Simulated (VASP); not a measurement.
# Si in VASP: a series of runs

Si is run at these levels: PBE; tasks: single point.

Everything below comes from runs of VASP 6.6.1. Logs are shortened: lines on timing, memory, paths and dates and some standing lists are left out, and cuts for length are marked.

### 1 The cell of the first run

The structure is tetragonal, space group I4_1/amd (No. 141). The conventional cell has a = 4.743 Å, b = 4.743 Å, c = 2.659 Å, α = 90.00°, β = 90.00°, γ = 90.00°. Within 3.3 Å of Si (site symmetry -4m2) lie 10 Si at 2.46 to 3.10 Å.

### 2 Single point, PBE

INCAR reads:

```
SYSTEM = Si
ALGO     = Normal         ! electronic algorithm
EDIFF    = 1E-7           ! SCF threshold, eV
ENCUT    = 520            ! plane-wave cutoff, eV
GGA      = PE             ! functional
ISIF     = 2              ! what is computed and relaxed
ISMEAR   = 0              ! smearing method
LASPH    = .TRUE.         ! aspherical terms in the spheres
LCHARG   = .FALSE.        ! write CHGCAR
LREAL    = .FALSE.        ! projectors in reciprocal space
LWAVE    = .FALSE.        ! write WAVECAR
NBANDS   = 11             ! bands
NELM     = 100            ! most SCF steps
PREC     = Accurate       ! precision mode
SIGMA    = 0.1            ! smearing width, eV
```

KPOINTS reads:

```
k-points
0
G
  15 15 15
  0 0 0
```

POSCAR reads:

```
Si
1.0
   -2.3713720000      2.3713720000      1.3292650000
    2.3713720000     -2.3713720000      1.3292650000
    2.3713720000      2.3713720000     -1.3292650000
Si
2
Direct
    0.2500000000      0.7500000000      0.5000000000
    0.5000000000      0.5000000000      0.0000000000
```

Potentials or basis: VASP PAW PBE potentials, release 64 (Si).

Command:

```console
cat potpaw_PBE.64/Si/POTCAR > POTCAR
mpirun -np 1 vasp_std > vasp.out
```

OUTCAR:

```text
SYSTEM = Si
   EDIFF = 1E-7
   ENCUT = 520
   GGA = PE
   ISIF = 2
   ISMEAR = 0
   LASPH = .TRUE.
   LREAL = .FALSE.
   NELM = 100
   PREC = Accurate

 ion  position               nearest neighbor table
   1  0.250  0.750  0.500-   2 2.46   2 2.46   2 2.46   2 2.46   2 3.10   2 3.10   2 3.10   2 3.10

   2  0.500  0.500  0.000-   1 2.46   1 2.46   1 2.46   1 2.46   1 3.10   1 3.10   1 3.10   1 3.10

  LATTYP: Found a body centered tetragonal cell.
 ALAT       =     4.7427440000
 C/A-ratio  =     0.5605468058

  Lattice vectors:

 A1 = (  -2.3713720000,   2.3713720000,   1.3292650000)
 A2 = (   2.3713720000,  -2.3713720000,   1.3292650000)
 A3 = (   2.3713720000,   2.3713720000,  -1.3292650000)

Analysis of symmetry for initial positions (statically):
=====================================================================
 Subroutine PRICEL returns:
 Original cell was already a primitive cell.

 Routine SETGRP: Setting up the symmetry group for a
 body centered tetragonal supercell.

 Subroutine GETGRP returns: Found 16 space group operations
 (whereof  8 operations were pure point group operations)
 out of a pool of 16 trial point group operations.

The static configuration has the point symmetry D_2d.
 The point group associated with its full space group is D_4h.

Analysis of symmetry for dynamics (positions and initial velocities):
=====================================================================
 Subroutine PRICEL returns:
 Original cell was already a primitive cell.

 Routine SETGRP: Setting up the symmetry group for a
 body centered tetragonal supercell.

 Subroutine GETGRP returns: Found 16 space group operations
 (whereof  8 operations were pure point group operations)
 out of a pool of 16 trial point group operations.

The dynamic configuration has the point symmetry D_2d.
 The point group associated with its full space group is D_4h.

 Subroutine INISYM returns: Found 16 space group operations
 (whereof  8 operations are pure point group operations),
 and found     1 'primitive' translations

----------------------------------------------------------------------------------------

                                     Primitive cell

  volume of cell :      29.9000

  direct lattice vectors                    reciprocal lattice vectors
    -2.371372000  2.371372000  1.329265000     0.000000000  0.210848403  0.376147721
     2.371372000 -2.371372000  1.329265000     0.210848403  0.000000000  0.376147721
     2.371372000  2.371372000 -1.329265000     0.210848403  0.210848403  0.000000000

  length of vectors
     3.607458352  3.607458352  3.607458352     0.431212427  0.431212427  0.298184672

  position of ions in fractional coordinates (direct lattice)
     0.250000000  0.750000000  0.500000000
     0.500000000  0.500000000  0.000000000

  ion indices of the primitive-cell ions
   primitive index   ion index
                 1           1
                 2           2

----------------------------------------------------------------------------------------

 KPOINTS: k-points

Automatic generation of k-mesh.
 Grid dimensions read from file:
 generate k-points for:   15   15   15

 Generating k-lattice:

  Cartesian coordinates                     Fractional coordinates (reciprocal lattice)
     0.000000000  0.014056560  0.025076515     0.066666667  0.000000000  0.000000000
     0.014056560  0.000000000  0.025076515     0.000000000  0.066666667  0.000000000
     0.014056560  0.014056560  0.000000000     0.000000000  0.000000000  0.066666667

  Length of vectors
     0.028747495  0.028747495  0.019878978

  Shift w.r.t. Gamma in fractional coordinates (k-lattice)
     0.000000000  0.000000000  0.000000000

 Subroutine IBZKPT returns following result:
 ===========================================

 Found    288 irreducible k-points:

 Following reciprocal coordinates:
            Coordinates               Weight
  0.000000  0.000000  0.000000      1.000000
  0.066667  0.000000  0.000000      8.000000
  0.133333 -0.000000  0.000000      8.000000
  0.200000  0.000000  0.000000      8.000000
  0.266667 -0.000000  0.000000      8.000000
  0.333333 -0.000000  0.000000      8.000000
[... 16 lines left out ...]
  0.133333  0.133333  0.000000      8.000000
  0.200000  0.133333  0.000000     16.000000
 [... further k-points ...]
   k-points           NKPTS =    288   k-points in BZ     NKDIM =    288   number of bands    NBANDS=     11
   number of dos      NEDOS =    301   number of ions     NIONS =      2
   total plane-waves  NPLWV =  21952
   dimension x,y,z NGX =    28 NGY =   28 NGZ =   28
   dimension x,y,z NGXF=    56 NGYF=   56 NGZF=   56
   ions per type =               2
   NGX,Y,Z   is equivalent  to a cutoff of  12.90, 12.90, 12.90 a.u.
   NGXF,Y,Z  is equivalent  to a cutoff of  25.81, 25.81, 25.81 a.u.
 SYSTEM =  Si
   PREC   = accura    normal or accurate (medium, high low for compatibility)
   ISTART =      0    job   : 0-new  1-cont  2-samecut
   ICHARG =      2    charge: 1-file 2-atom 10-const
   ISPIN  =      1    spin polarized calculation?
   LNONCOLLINEAR =      F non collinear calculations
   LSORBIT =      F    spin-orbit coupling
   LASPH  =      T    aspherical Exc in radial PAW
   ENCUT  =  520.0 eV  38.22 Ry    6.18 a.u.   6.71  6.71  6.71*2*pi/ulx,y,z
   NELM   =    100;   NELMIN=  2; NELMDL= -5     # of ELM steps
   EDIFF  = 0.1E-06   stopping-criterion for ELM
   LREAL  =      F    real-space projection
   EDIFFG = 0.1E-05   stopping-criterion for IOM
   NSW    =      0    number of steps for IOM
   IBRION =     -1    ionic relax: 0-MD 1-quasi-New 2-CG
   NFREE  =      0    steps in history (QN), initial steepest desc. (CG)
   ISIF   =      2    stress and relaxation
   ISYM   =      2    0-nonsym 1-usesym 2-fastsym
   POTIM  = 0.5000    time-step for ionic-motion
   TEBEG  =    0.0;   TEEND  =   0.0 temperature during run
   PSTRESS=    0.0 pullay stress
   NELECT =       8.0000    total number of electrons
   NUPDOWN=      -1.0000    fix difference up-down
   EMIN   =  10.00;   EMAX   =-10.00  energy-range for DOS
   EFERMI =   0.00;   METHOD = LEGACY
   ISMEAR =     0;   SIGMA  =   0.10  broadening in eV -4-tet -1-fermi 0-gaus
   EFERMI_NEDOS =   21; number of points for ismear=-14 and -15
   IALGO  =     38    algorithm
   IMIX   =      4    mixing-type and parameters
     AMIX     =   0.40;   BMIX     =  1.00
     AMIX_MAG =   1.60;   BMIX_MAG =  1.00
  volume/ion in A,a.u.               =      14.95       100.89
  Fermi-wavevector in a.u.,A,eV,Ry     =   1.054908  1.993487 15.140978  1.112831
  Thomas-Fermi vector in A             =   2.190086
   LORBIT       =      0    0 simple, 1 ext, 2 COOP (PROOUT), +10 PAW based schemes
   GGA     = PE    functional components
   LHFCALC =     F    Hartree Fock is set to
   AEXX    =    0.0000 exact exchange contribution
   IVDW    =     0    specifies the selected vdW correction
   LEPSILON=     F    determine dielectric tensor
   LRPA    =     F    only Hartree local field effects (RPA)
 non-spin polarized calculation
 Gauss-broadening in eV      SIGMA  =   0.10
  energy-cutoff  :      520.00
  volume of cell :       29.90
 maximum number of plane-waves:       816
   NGX = 13   NGY = 13   NGZ = 13

 number of electron       8.0000000 magnetization

 Free energy of the ion-electron system (eV)
  ---------------------------------------------------
  ext. energy  EPLUGINS =         0.00000000
  ---------------------------------------------------
  free energy    TOTEN  =       -10.26057650 eV

  energy without entropy =      -10.25769753  energy(sigma->0) =      -10.25913702

 E-fermi :   9.3824     XC(G=0): -10.9837

 val. band max:        9.3814865791   @ k =  -0.4000   0.4667   0.0667
 cond. band min:       9.3921613889   @ k =   0.3333   0.1333   0.0000
 fundamental gap:      0.0106748099
 Fermi energy:         9.3823583988

 k-point     1 :       0.0000    0.0000    0.0000
  band No.  band energies     occupation
      1      -4.5098      2.00000
      2       6.9503      2.00000
      3       6.9503      2.00000
      4       7.6557      2.00000
      5      10.9509      0.00000
      6      16.9161      0.00000
      7      18.5323      0.00000
      8      18.5433      0.00000
      9      18.5433      0.00000
     10      19.6551      0.00000
     11      20.1252      0.00000

 k-point     2 :       0.0667    0.0000    0.0000
  band No.  band energies     occupation
      1      -4.3908      2.00000
      2       6.5369      2.00000
      3       6.8886      2.00000
      4       8.2703      2.00000
      5      11.2292      0.00000
      6      16.1726      0.00000
      7      17.0143      0.00000
      8      18.2605      0.00000
      9      18.3032      0.00000
     10      19.5140      0.00000
     11      20.9079      0.00000

 k-point     3 :       0.1333   -0.0000    0.0000
  band No.  band energies     occupation
      1      -4.0343      2.00000
      2       6.0943      2.00000
      3       6.7694      2.00000
      4       9.2896      1.81033
      5      11.9860      0.00000
      6      14.4817      0.00000
      7      15.0318      0.00000
      8      17.2313      0.00000
      9      17.2954      0.00000
     10      18.5392      0.00000
     11      20.6662      0.00000
[... 267 lines left out ...]
 k-point    23 :       0.1333    0.1333    0.0000
  band No.  band energies     occupation
      1      -2.8418      2.00000
      2       5.9905      2.00000
      3       8.1407      2.00000
      4       9.7376      0.00000
      5      11.0640      0.00000
      6      11.3779      0.00000
      7      13.6234      0.00000
      8      14.5763      0.00000
      9      15.0943      0.00000
     10      17.6121      0.00000
     11      19.8885      0.00000

 k-point    24 :       0.2000    0.1333    0.0000
  band No.  band energies     occupation
      1      -1.8988      2.00000
      2       6.0597      2.00000
      3       7.9569      2.00000
      4       8.5249      2.00000
      5       9.8267      0.00000
      6      11.8350      0.00000
      7      13.0069      0.00000
      8      13.7976      0.00000
      9      15.7979      0.00000
     10      17.4298      0.00000
     11      20.2190      0.00000

 [... further k-points ...]

------------------------ aborting loop because EDIFF is reached ----------------------------------------

  FORCE on cell =-STRESS in cart. coord.  units (eV):
  Direction    XX          YY          ZZ          XY          YZ          ZX
  --------------------------------------------------------------------------------------
  -------------------------------------------------------------------------------------
  Total        0.6453305      0.6453305      0.4827112      0.0000000      0.0000000      0.0000000
  in kB       34.5797502     34.5797502     25.8658678      0.0000000      0.0000000      0.0000000
  external PRESSURE =      31.6751227 kB  Pullay stress =       0.0000000 kB

 VOLUME and BASIS-vectors are now :
 -----------------------------------------------------------------------------
  energy-cutoff  :      520.00
  volume of cell :       29.90
      direct lattice vectors                 reciprocal lattice vectors
    -2.371372000  2.371372000  1.329265000     0.000000000  0.210848403  0.376147721
     2.371372000 -2.371372000  1.329265000     0.210848403  0.000000000  0.376147721
     2.371372000  2.371372000 -1.329265000     0.210848403  0.210848403  0.000000000

 POSITION                                       TOTAL-FORCE (eV/Angst)
 -----------------------------------------------------------------------------------
      2.37137      0.00000      0.66463         0.000000      0.000000      0.000000
      0.00000      0.00000      1.32926        -0.000000     -0.000000     -0.000000
 -----------------------------------------------------------------------------------
    total drift:                                0.000000      0.000000      0.000000

  FREE ENERGIE OF THE ION-ELECTRON SYSTEM (eV)
  ---------------------------------------------------
  free  energy   TOTEN  =       -10.2605764999 eV

  energy  without entropy=      -10.2576975337  energy(sigma->0) =      -10.25913702
```

Wall time 58 s (1 thread of Intel Xeon Platinum 8259CL at 2.50GHz (Skylake/Cascade Lake), shared host); peak memory 0.2 GiB.

What came out:

```
Free energy            : -10.2606 eV
Pressure               : 3.2 GPa
Band gap on the k mesh : zero (bands 4 and 5 overlap by 6.88 eV)
```

Stress tensor (GPa, compression positive):
```
3.46 0.00 0.00
0.00 3.46 0.00
0.00 0.00 2.59
```

Levels at points of the mesh, in eV from the Fermi level:
```
           k point  band 1  band 2  band 3  band 4  band 5  band 6  band 7  band 8
(0.00, 0.00, 0.00)  -13.89   -2.43   -2.43   -1.73    1.57    7.53    9.15    9.16
```

Caveat: the cell stands under pressure.

(Continued in part 2 of 2.)

The gap in the log of VASP goes by the Fermi energy; the results here count the filled bands.